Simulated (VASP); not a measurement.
# NbB2 with LDA: from relaxation to properties, part 3 of 4

Aim: relax NbB2 with LDA, compute its properties on that cell and hold them against experiment. The start is a cell from a database of measured crystal structures.

VASP 6.6.1; LDA; plane waves and PAW (Nb_sv, B).

Still holding for the runs below: This run has no spin polarisation. Its electron count is odd, so without a moment it is a metal by construction.

So far. Step 4 (Density, ELF and potential (LDA)): In this run the pressure is 0.00 GPa, small enough to go on. Step 5 (Band structure (LDA)): There is no gap at this level. The relaxed cell has a = 3.065, c = 3.297 Å (conventional setting).

## (6) Density of states (LDA)

Here the states are counted by energy and projected on the atoms. The mesh is finer than in the run before.

INCAR

```
SYSTEM = NbB2
PREC = Accurate
ENCUT = 420
EDIFF = 1E-06
NELM = 100
ISMEAR = -5
SIGMA = 0.05
LREAL = .FALSE.
ALGO = Normal
GGA = CA
NBANDS = 22
LASPH = .TRUE.
LORBIT = 11
LWAVE = .FALSE.
LCHARG = .FALSE.
KPAR = 2
NEDOS = 2001
```

POSCAR

```
NbB2
1.0
    3.0645863196      0.0000000000      0.0000000000
   -1.5322931598      2.6540096049      0.0000000000
    0.0000000000      0.0000000000      3.2971375299
Nb B
1 2
Direct
    0.0000000000      0.0000000000      0.0000000000
    0.3333333333      0.6666666667      0.5000000000
    0.6666666667      0.3333333333      0.5000000000
```

KPOINTS

```
Automatic mesh
0
Gamma
12 12 10
0 0 0
```

The projector-augmented-wave data sets are Nb_sv and B (LDA family, release 64).

On the command line:

```bash
mpirun -np 2 vasp_std
```

Output:

```text
[... set-up lines as in an earlier step ...]
 entering main loop
       N       E                     dE             d eps       ncg     rms          rms(c)
DAV:   1     0.120907060005E+03    0.12091E+03   -0.81761E+03  5040   0.730E+02
DAV:   2    -0.272172370179E+02   -0.14812E+03   -0.14128E+03  5808   0.280E+02
DAV:   3    -0.319669946040E+02   -0.47498E+01   -0.46699E+01  7240   0.491E+01
DAV:   4    -0.320862743820E+02   -0.11928E+00   -0.11903E+00  6474   0.654E+00
DAV:   5    -0.320910099217E+02   -0.47355E-02   -0.47367E-02  7260   0.119E+00    0.123E+01
DAV:   6    -0.285589610310E+02    0.35320E+01   -0.91006E+00  7784   0.200E+01    0.286E+00
DAV:   7    -0.285582021024E+02    0.75893E-03   -0.30383E-01  6434   0.410E+00    0.213E+00
DAV:   8    -0.285521569826E+02    0.60451E-02   -0.36736E-02  8898   0.124E+00    0.250E-01
DAV:   9    -0.285515946234E+02    0.56236E-03   -0.20975E-03  6454   0.331E-01    0.118E-01
DAV:  10    -0.285516655953E+02   -0.70972E-04   -0.31027E-04  7098   0.130E-01    0.246E-02
DAV:  11    -0.285516445753E+02    0.21020E-04   -0.10704E-05  6912   0.319E-02    0.157E-02
DAV:  12    -0.285516462847E+02   -0.17094E-05   -0.70491E-07  5184   0.693E-03    0.268E-03
DAV:  13    -0.285516449730E+02    0.13117E-05   -0.35241E-07  3546   0.437E-03    0.810E-04
DAV:  14    -0.285516445709E+02    0.40214E-06   -0.62823E-08  3420   0.265E-03
   1 F= -.28551645E+02 E0= -.28551645E+02  d E =0.000000E+00
 -----------------------------------------------------------------------------
|                                                                             |
|           W    W    AA    RRRRR   N    N  II  N    N   GGGG   !!!           |
|           W    W   A  A   R    R  NN   N  II  NN   N  G    G  !!!           |
|           W    W  A    A  R    R  N N  N  II  N N  N  G       !!!           |
|           W WW W  AAAAAA  RRRRR   N  N N  II  N  N N  G  GGG   !            |
|           WW  WW  A    A  R   R   N   NN  II  N   NN  G    G                |
|           W    W  A    A  R    R  N    N  II  N    N   GGGG   !!!           |
|                                                                             |
|     Tetrahedron method does not include variations of the Fermi             |
|     occupations, so forces and stress will be inaccurate. We suggest        |
|     using a different smearing scheme ISMEAR = 1 or 2 for metals in         |
|     relaxations.                                                            |
|                                                                             |
 -----------------------------------------------------------------------------
```

Run time: 12 s. Hardware: 2 MPI ranks of Intel Xeon 6975P-C (Granite Rapids), shared host; peak memory 0.3 GiB.

Parts of OUTCAR (step 6):

```text
   k-points           NKPTS =    114   k-points in BZ     NKDIM =    114   number of bands    NBANDS=     22

   NELECT =      19.0000    total number of electrons

 E-fermi :  12.9776

 k-point     1 :       0.0000    0.0000    0.0000
  band No.  band energies     occupation
    ...
      5      -1.4073      2.00000
      6       8.5044      2.00000
      7       8.5367      2.00000
      8       8.5367      2.00000
      9       9.7094      2.00000
     10      14.2465      0.00000
     11      14.2465      0.00000
     12      16.0828      0.00000
     13      16.0828      0.00000
     14      17.3356      0.00000
    ...

  Total        0.2165805      0.2165805     -0.4250122     -0.0000000     -0.0000000      0.0000000
  in kB       12.9395317     12.9395317    -25.3922130     -0.0000000     -0.0000000      0.0000000
  external PRESSURE =       0.1622835 kB  Pullay stress =       0.0000000 kB

 POSITION                                       TOTAL-FORCE (eV/Angst)
 -----------------------------------------------------------------------------------
      0.00000      0.00000      0.00000        -0.000000      0.000000      0.000000
     -0.00000      1.76934      1.64857        -0.000000     -0.000000      0.000000
      1.53229      0.88467      1.64857         0.000000      0.000000      0.000000
 -----------------------------------------------------------------------------------
    total drift:                               -0.000000      0.000000      0.000000

  FREE ENERGIE OF THE ION-ELECTRON SYSTEM (eV)
  ---------------------------------------------------
  free  energy   TOTEN  =       -28.5516445709 eV

  energy  without entropy=      -28.5516445709  energy(sigma->0) =      -28.55164457

[... 6 parts as in an earlier step ...]

[... 10 further parts left out ...]
```

With tetrahedra the forces and stress of a metal are not exact derivatives of the energy.

This step gave:

| Property | Result |
| --- | --- |
| SCF cycles | 14 |
| irreducible k-points | 114 |
| Fermi energy | 12.98 eV |
| pressure | 0.01623 GPa |
| DOS at the Fermi level | 1.005 states/eV/cell |

The density of states has structure finer than the step of the table below, so its rows give means over 1 eV, whole bins alone (the curve runs from -12.0 to 6.48 eV). Peaks (eV: height): total -6.3: 1.88, -4.8: 3.35, -4.1: 1.91, 2.7: 2.28; Nb d -4.8: 0.845, -4.1: 0.598, 2.7: 1.53, 5.4: 0.624; B p -6.3: 0.810, -4.8: 1.06, 2.6: 0.292, 5.4: 0.466; Nb p -6.3: 0.0507, -4.8: 0.132, -4.1: 0.0815; B s -11.4: 0.447, -9.1: 0.237, 3.8: 0.0915, 5.4: 0.164.

States under -12.0 eV and over 6.5 eV are left out. The density of states by energy, zero at the Fermi level; means over each step; values in states/eV/cell:

```
energy (eV)  total    Nb d     B p     Nb p      B s     Nb s
        -11  0.763  0.0755  0.0864   0.0169    0.302   0.0138
        -10  0.268  0.0226  0.0460  0.00801   0.0908  0.00501
         -9  0.665  0.0677   0.151   0.0186    0.186  0.00861
         -8  0.615  0.0734   0.173   0.0134    0.110   0.0183
         -7  0.807   0.110   0.281   0.0179   0.0627   0.0303
         -6   1.30   0.233   0.500   0.0305   0.0403   0.0288
         -5   2.04   0.508   0.667   0.0685   0.0243   0.0179
         -4   1.60   0.518   0.414   0.0567  0.00679  0.00313
         -3  0.712   0.333   0.130  0.00525  0.00108  0.00111
         -2  0.164  0.0929  0.0198   5.9e-4   2.8e-4   9.3e-5
         -1  0.566   0.329  0.0767  0.00154  0.00147   6.8e-4
          0   1.02   0.594   0.144  0.00507   0.0122  0.00200
          1   1.38   0.820   0.192  0.00784   0.0268  0.00720
          2   1.53    1.00   0.192  0.00825   0.0332  0.00600
          3   1.76    1.14   0.226   0.0143   0.0639  0.00897
          4  0.945   0.501   0.146   0.0106   0.0658   0.0207
          5   1.09   0.435   0.246   0.0120   0.0846   0.0279
```

The finer mesh and the other smearing move the Fermi level by +0.03 eV from the 8×8×7 run, a small shift, which tests the Fermi level alone. Of the states within 0.3 eV of the Fermi level, the largest shares in the PAW spheres are Nb d 58 % and B p 14 %. The rest lies in smaller channels or between the spheres.

(Continued in part 4 of 4.)

[Lines on the potential files, build, host, timing and source positions are cut from VASP's logs without a mark.]

[Logs are printed without paths, hosts, clocks, repeated set-up lines and the standing remarks that a program may print on its own settings, such as how far it seeks lower states.]

[Hosts, paths, dates, database ids (printed as entryN), source tags and the programs' standing remarks are cut or masked in the printed files.]

[A measured line is paired with the nearest computed mode of its activity, which favours agreement.]

[In band tables of VASP the shares of atoms and orbitals are scaled to a sum of 1 inside the atoms' spheres.]
